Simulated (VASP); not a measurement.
# Al3Ga (Pm-3m) in VASP: notebook

Al3Ga is run at these levels: r2SCAN; tasks: single point.

Everything below comes from runs of VASP 6.6.1. Logs are shortened: lines on timing, memory, paths and dates and some standing lists are left out, and cuts for length are marked.

**1. The cell of the first run**

The structure is cubic, space group Pm-3m (No. 221). The conventional cell has a = 3.935 Å, b = 3.935 Å, c = 3.935 Å, α = 90.00°, β = 90.00°, γ = 90.00°. Al (site symmetry 4/mmm) has 8 Al at 2.78 Å and 4 Ga at 2.78 Å within 3.7 Å. Within 3.7 Å of Ga (site symmetry m-3m) lie 12 Al at 2.78 Å.

**2. Single point, r2SCAN**

The input, POSCAR:

```
Al3Ga
1.0
    3.9349349588      0.0000000000      0.0000000000
    0.0000000000      3.9349349588      0.0000000000
    0.0000000000      0.0000000000      3.9349349588
Al Ga
3 1
Direct
    0.5000000000      0.5000000000      0.0000000000
    0.0000000000      0.5000000000      0.5000000000
    0.5000000000      0.0000000000      0.5000000000
    0.0000000000      0.0000000000      0.0000000000
```

The input, INCAR.step1:

```
PREC     = Accurate       # precision mode
ENCUT    = 520            # plane-wave cutoff, eV
ISMEAR   = -1             # smearing method
SIGMA    = 0.1            # smearing width, eV
LREAL    = False          # projectors in reciprocal space
LASPH    = True           # aspherical terms in the spheres
NELM     = 60             # most SCF steps
NBANDS   = 19             # bands
GGA      = PE             # functional
ALGO     = Normal         # electronic algorithm
EDIFF    = 1E-4           # SCF threshold, eV
LWAVE    = True           # write WAVECAR
LCHARG   = False          # write CHGCAR
```

The input, INCAR.step2:

```
PREC     = Accurate       # precision mode
ENCUT    = 520            # plane-wave cutoff, eV
EDIFF    = 1E-7           # SCF threshold, eV
ISMEAR   = -1             # smearing method
SIGMA    = 0.1            # smearing width, eV
LREAL    = False          # projectors in reciprocal space
LASPH    = True           # aspherical terms in the spheres
NELM     = 60             # most SCF steps
ALGO     = Normal         # electronic algorithm
ISIF     = 2              # what is computed and relaxed
LWAVE    = False          # write WAVECAR
LCHARG   = False          # write CHGCAR
METAGGA  = R2SCAN         # meta-GGA
LMIXTAU  = True         
NBANDS   = 19             # bands
ISTART   = 1
```

The input, KPOINTS:

```
regular mesh
0
Gamma
  6 6 6
```

Potentials or basis: VASP PAW PBE potentials, release 64 (Al, Ga_d).

Launch:

```bash
$ cat potpaw_PBE.64/Al/POTCAR potpaw_PBE.64/Ga_d/POTCAR > POTCAR
$ cp INCAR.step1 INCAR
$ mpirun -np 1 vasp_std > vasp.out
$ cp INCAR.step2 INCAR
$ mpirun -np 1 vasp_std > vasp.out
```

OUTCAR:

```text
PREC = Accurate
   ENCUT = 520
   EDIFF = 1E-7
   ISMEAR = -1
   LREAL = False
   LASPH = True
   NELM = 60
   ISIF = 2
   METAGGA = R2SCAN
   ISTART = 1

 ion  position               nearest neighbor table
   1  0.500  0.500  0.000-   2 2.78   3 2.78   4 2.78   2 2.78   3 2.78   3 2.78   4 2.78   3 2.78
                             2 2.78   4 2.78   2 2.78   4 2.78
   2  0.000  0.500  0.500-   1 2.78   3 2.78   4 2.78   1 2.78   4 2.78   3 2.78   4 2.78   4 2.78
                             1 2.78   3 2.78   1 2.78   3 2.78
   3  0.500  0.000  0.500-   1 2.78   2 2.78   4 2.78   1 2.78   4 2.78   1 2.78   2 2.78   1 2.78
                             2 2.78   4 2.78   4 2.78   2 2.78
   4  0.000  0.000  0.000-   1 2.78   2 2.78   3 2.78   2 2.78   3 2.78   1 2.78   2 2.78   2 2.78
                             1 2.78   3 2.78   3 2.78   1 2.78

  LATTYP: Found a simple cubic cell.
 ALAT       =     3.9349349588

  Lattice vectors:

 A1 = (   3.9349349588,   0.0000000000,   0.0000000000)
 A2 = (   0.0000000000,   3.9349349588,   0.0000000000)
 A3 = (   0.0000000000,   0.0000000000,   3.9349349588)

Analysis of symmetry for initial positions (statically):
=====================================================================
 Subroutine PRICEL returns:
 Original cell was already a primitive cell.

 Routine SETGRP: Setting up the symmetry group for a
 simple cubic supercell.

 Subroutine GETGRP returns: Found 48 space group operations
 (whereof 48 operations were pure point group operations)
 out of a pool of 48 trial point group operations.

The static configuration has the point symmetry O_h .

Analysis of symmetry for dynamics (positions and initial velocities):
=====================================================================
 Subroutine PRICEL returns:
 Original cell was already a primitive cell.

 Routine SETGRP: Setting up the symmetry group for a
 simple cubic supercell.

 Subroutine GETGRP returns: Found 48 space group operations
 (whereof 48 operations were pure point group operations)
 out of a pool of 48 trial point group operations.

The dynamic configuration has the point symmetry O_h .

 Subroutine INISYM returns: Found 48 space group operations
 (whereof 48 operations are pure point group operations),
 and found     1 'primitive' translations

----------------------------------------------------------------------------------------

                                     Primitive cell

  volume of cell :      60.9274

  direct lattice vectors                    reciprocal lattice vectors
     3.934934959  0.000000000  0.000000000     0.254133807  0.000000000  0.000000000
     0.000000000  3.934934959  0.000000000     0.000000000  0.254133807  0.000000000
     0.000000000  0.000000000  3.934934959     0.000000000  0.000000000  0.254133807

  length of vectors
     3.934934959  3.934934959  3.934934959     0.254133807  0.254133807  0.254133807

  position of ions in fractional coordinates (direct lattice)
     0.500000000  0.500000000  0.000000000
     0.000000000  0.500000000  0.500000000
     0.500000000  0.000000000  0.500000000
     0.000000000  0.000000000  0.000000000

  ion indices of the primitive-cell ions
   primitive index   ion index
                 1           1
                 2           2
                 3           3
                 4           4

----------------------------------------------------------------------------------------

 KPOINTS: regular mesh

Automatic generation of k-mesh.
 Grid dimensions read from file:
 generate k-points for:    6    6    6

 Generating k-lattice:

  Cartesian coordinates                     Fractional coordinates (reciprocal lattice)
     0.042355634  0.000000000  0.000000000     0.166666667  0.000000000  0.000000000
     0.000000000  0.042355634  0.000000000     0.000000000  0.166666667  0.000000000
     0.000000000  0.000000000  0.042355634     0.000000000  0.000000000  0.166666667

  Length of vectors
     0.042355634  0.042355634  0.042355634

  Shift w.r.t. Gamma in fractional coordinates (k-lattice)
     0.000000000  0.000000000  0.000000000

 Subroutine IBZKPT returns following result:
 ===========================================

 Found     20 irreducible k-points:

 Following reciprocal coordinates:
            Coordinates               Weight
  0.000000  0.000000  0.000000      1.000000
  0.166667  0.000000  0.000000      6.000000
  0.333333  0.000000  0.000000      6.000000
  0.500000  0.000000  0.000000      3.000000
  0.166667  0.166667  0.000000     12.000000
  0.333333  0.166667  0.000000     24.000000
[... 12 lines left out ...]
  0.500000  0.500000  0.333333      6.000000
  0.500000  0.500000  0.500000      1.000000
   k-points           NKPTS =     20   k-points in BZ     NKDIM =     20   number of bands    NBANDS=     19
   number of dos      NEDOS =    301   number of ions     NIONS =      4
   total plane-waves  NPLWV =  27000
   dimension x,y,z NGX =    30 NGY =   30 NGZ =   30
   dimension x,y,z NGXF=    60 NGYF=   60 NGZF=   60
   ions per type =               3   1
   NGX,Y,Z   is equivalent  to a cutoff of  12.67, 12.67, 12.67 a.u.
   NGXF,Y,Z  is equivalent  to a cutoff of  25.35, 25.35, 25.35 a.u.
 SYSTEM =  unknown system
   PREC   = accura    normal or accurate (medium, high low for compatibility)
   ISTART =      1    job   : 0-new  1-cont  2-samecut
   ICHARG =      0    charge: 1-file 2-atom 10-const
   ISPIN  =      1    spin polarized calculation?
   LNONCOLLINEAR =      F non collinear calculations
   LSORBIT =      F    spin-orbit coupling
   LASPH  =      T    aspherical Exc in radial PAW
   ENCUT  =  520.0 eV  38.22 Ry    6.18 a.u.   7.32  7.32  7.32*2*pi/ulx,y,z
   NELM   =     60;   NELMIN=  2; NELMDL=  0     # of ELM steps
   EDIFF  = 0.1E-06   stopping-criterion for ELM
   LREAL  =      F    real-space projection
   EDIFFG = 0.1E-05   stopping-criterion for IOM
   NSW    =      0    number of steps for IOM
   IBRION =     -1    ionic relax: 0-MD 1-quasi-New 2-CG
   NFREE  =      0    steps in history (QN), initial steepest desc. (CG)
   ISIF   =      2    stress and relaxation
   ISYM   =      2    0-nonsym 1-usesym 2-fastsym
   POTIM  = 0.5000    time-step for ionic-motion
   TEBEG  =    0.0;   TEEND  =   0.0 temperature during run
   PSTRESS=    0.0 pullay stress
   NELECT =      22.0000    total number of electrons
   NUPDOWN=      -1.0000    fix difference up-down
   EMIN   =  10.00;   EMAX   =-10.00  energy-range for DOS
   EFERMI =   0.00;   METHOD = LEGACY
   ISMEAR =    -1;   SIGMA  =   0.10  broadening in eV -4-tet -1-fermi 0-gaus
   EFERMI_NEDOS =   21; number of points for ismear=-14 and -15
   IALGO  =     38    algorithm
   IMIX   =      4    mixing-type and parameters
     AMIX     =   0.40;   BMIX     =  1.00
     AMIX_MAG =   1.60;   BMIX_MAG =  1.00
  volume/ion in A,a.u.               =      15.23       102.79
  Fermi-wavevector in a.u.,A,eV,Ry     =   1.165766  2.202979 18.490468  1.359011
  Thomas-Fermi vector in A             =   2.302288
   LORBIT       =      0    0 simple, 1 ext, 2 COOP (PROOUT), +10 PAW based schemes
   METAGGA = R2SCAN    functional components
   LHFCALC =     F    Hartree Fock is set to
   AEXX    =    0.0000 exact exchange contribution
   IVDW    =     0    specifies the selected vdW correction
   LEPSILON=     F    determine dielectric tensor
   LRPA    =     F    only Hartree local field effects (RPA)
 non-spin polarized calculation
  energy-cutoff  :      520.00
  volume of cell :       60.93
 maximum number of plane-waves:      1662
 NGX is ok and might be reduce to    30
   NGX = 15   NGY = 15   NGZ = 15

 number of electron      21.9999990 magnetization

 Free energy of the ion-electron system (eV)
  ---------------------------------------------------
  ext. energy  EPLUGINS =         0.00000000
  ---------------------------------------------------
  free energy    TOTEN  =       -31.49015498 eV

  energy without entropy =      -31.44845690  energy(sigma->0) =      -31.46930594

 E-fermi :   8.5550     XC(G=0): -11.7938

 val. band max:        8.5155667016   @ k =   0.5000   0.3333   0.0000
 cond. band min:       8.6428257057   @ k =   0.3333   0.3333   0.1667
 fundamental gap:      0.1272590041
 Fermi energy:         8.5549715584

 k-point     1 :       0.0000    0.0000    0.0000
  band No.  band energies     occupation
      1      -6.9635      2.00000
      2      -6.9635      2.00000
      3      -6.9298      2.00000
      4      -6.9298      2.00000
      5      -6.9298      2.00000
      6      -4.1723      2.00000
[... 11 lines left out ...]
     18      14.8593      0.00000
     19      14.9889      0.00000

 k-point     2 :       0.1667    0.0000    0.0000
  band No.  band energies     occupation
      1      -6.9622      2.00000
      2      -6.9536      2.00000
      3      -6.9342      2.00000
      4      -6.9342      2.00000
      5      -6.9293      2.00000
      6      -3.8890      2.00000
[... 11 lines left out ...]
     18      15.1379      0.00000
     19      15.1379      0.00000

 k-point     3 :       0.3333    0.0000    0.0000
  band No.  band energies     occupation
      1      -6.9595      2.00000
      2      -6.9431      2.00000
      3      -6.9431      2.00000
      4      -6.9344      2.00000
      5      -6.9282      2.00000
      6      -3.0420      2.00000
[... 11 lines left out ...]
     18      15.8974      0.00000
     19      15.8974      0.00000

 k-point     4 :       0.5000    0.0000    0.0000
  band No.  band energies     occupation
      1      -6.9582      2.00000
      2      -6.9475      2.00000
      3      -6.9475      2.00000
      4      -6.9277      2.00000
      5      -6.9252      2.00000
      6      -1.8568      2.00000
[... 11 lines left out ...]
     18      16.8995      0.00000
     19      17.5102      0.00000

 k-point     5 :       0.1667    0.1667    0.0000
  band No.  band energies     occupation
      1      -6.9569      2.00000
      2      -6.9473      2.00000
      3      -6.9399      2.00000
      4      -6.9339      2.00000
      5      -6.9334      2.00000
      6      -3.6056      2.00000
[... 11 lines left out ...]
     18      15.4046      0.00000
     19      17.1919      0.00000
[... 246 lines left out ...]
      2      -6.9612      2.00000
      3      -6.9612      2.00000
      4      -6.9104      2.00000
      5      -6.9104      2.00000
      6      -0.8046      2.00000
[... 11 lines left out ...]
     18      18.0616      0.00000
     19      18.0616      0.00000

 k-point    18 :       0.5000    0.3333    0.3333
  band No.  band energies     occupation
      1      -6.9705      2.00000
      2      -6.9678      2.00000
      3      -6.9607      2.00000
      4      -6.9099      2.00000
      5      -6.8990      2.00000
      6       0.3164      2.00000
[... 11 lines left out ...]
     18      19.1461      0.00000
     19      19.3526      0.00000

 k-point    19 :       0.5000    0.5000    0.3333
  band No.  band energies     occupation
      1      -6.9770      2.00000
      2      -6.9673      2.00000
      3      -6.9673      2.00000
      4      -6.9044      2.00000
      5      -6.8927      2.00000
      6       1.3369      2.00000
[... 11 lines left out ...]
     18      20.1966      0.00000
     19      20.2114      0.00000

 k-point    20 :       0.5000    0.5000    0.5000
  band No.  band energies     occupation
      1      -6.9748      2.00000
      2      -6.9748      2.00000
      3      -6.9748      2.00000
      4      -6.8925      2.00000
      5      -6.8925      2.00000
      6       2.3665      2.00000
[... 11 lines left out ...]
     18      21.4056      0.00000
     19      21.4059      0.00000

------------------------ aborting loop because EDIFF is reached ----------------------------------------

  FORCE on cell =-STRESS in cart. coord.  units (eV):
  Direction    XX          YY          ZZ          XY          YZ          ZX
  --------------------------------------------------------------------------------------
  -------------------------------------------------------------------------------------
  Total        2.0522712      2.0522712      2.0522712      0.0000000     -0.0000000      0.0000000
  in kB       53.9675450     53.9675450     53.9675450      0.0000000     -0.0000000      0.0000000
  external PRESSURE =      53.9675450 kB  Pullay stress =       0.0000000 kB

 VOLUME and BASIS-vectors are now :
 -----------------------------------------------------------------------------
  energy-cutoff  :      520.00
  volume of cell :       60.93
      direct lattice vectors                 reciprocal lattice vectors
     3.934934959  0.000000000  0.000000000     0.254133807  0.000000000  0.000000000
     0.000000000  3.934934959  0.000000000     0.000000000  0.254133807  0.000000000
     0.000000000  0.000000000  3.934934959     0.000000000  0.000000000  0.254133807

 POSITION                                       TOTAL-FORCE (eV/Angst)
 -----------------------------------------------------------------------------------
      1.96747      1.96747      0.00000         0.000000      0.000000      0.000000
      0.00000      1.96747      1.96747         0.000000      0.000000      0.000000
      1.96747      0.00000      1.96747         0.000000      0.000000      0.000000
      0.00000      0.00000      0.00000         0.000000      0.000000      0.000000
 -----------------------------------------------------------------------------------
    total drift:                                0.000000     -0.000000      0.000000

  FREE ENERGIE OF THE ION-ELECTRON SYSTEM (eV)
  ---------------------------------------------------
  free  energy   TOTEN  =       -31.4901549822 eV

  energy  without entropy=      -31.4484568973  energy(sigma->0) =      -31.46930594
```

Run time: 77 s. Hardware: 1 thread of Intel Xeon Platinum 8124M at 3.00GHz (Skylake/Cascade Lake), shared host; peak memory 0.18 GiB.

What came out:

* Free energy: -31.4902 eV
* Pressure: 5.4 GPa
* Band gap on the k mesh: zero (bands 11 and 12 overlap by 5.59 eV)

Levels at points of the mesh, in eV from the Fermi level:
| k point | band 9 | band 10 | band 11 | band 12 | band 13 | band 14 |
| --- | --- | --- | --- | --- | --- | --- |
| (0.00, 0.00, 0.00) | -3.42 | -2.62 | -1.08 | -1.08 | 6.20 | 6.20 |
| (0.50, 0.00, 0.00) | -1.18 | -0.68 | -0.68 | -0.14 | 0.68 | 0.82 |
| (0.50, 0.50, 0.00) | -7.21 | 1.02 | 1.29 | 1.88 | 1.88 | 2.84 |
| (0.50, 0.50, 0.50) | -5.37 | -5.30 | -4.29 | -4.29 | -4.29 | 12.50 |

Caveat: the cell stands under pressure; the PAW data sets were made with another functional, which shifts forces and pressure a little.

(Part 1 of 2 ends here.)

The gap in the log of VASP goes by the Fermi energy; the results here count the filled bands.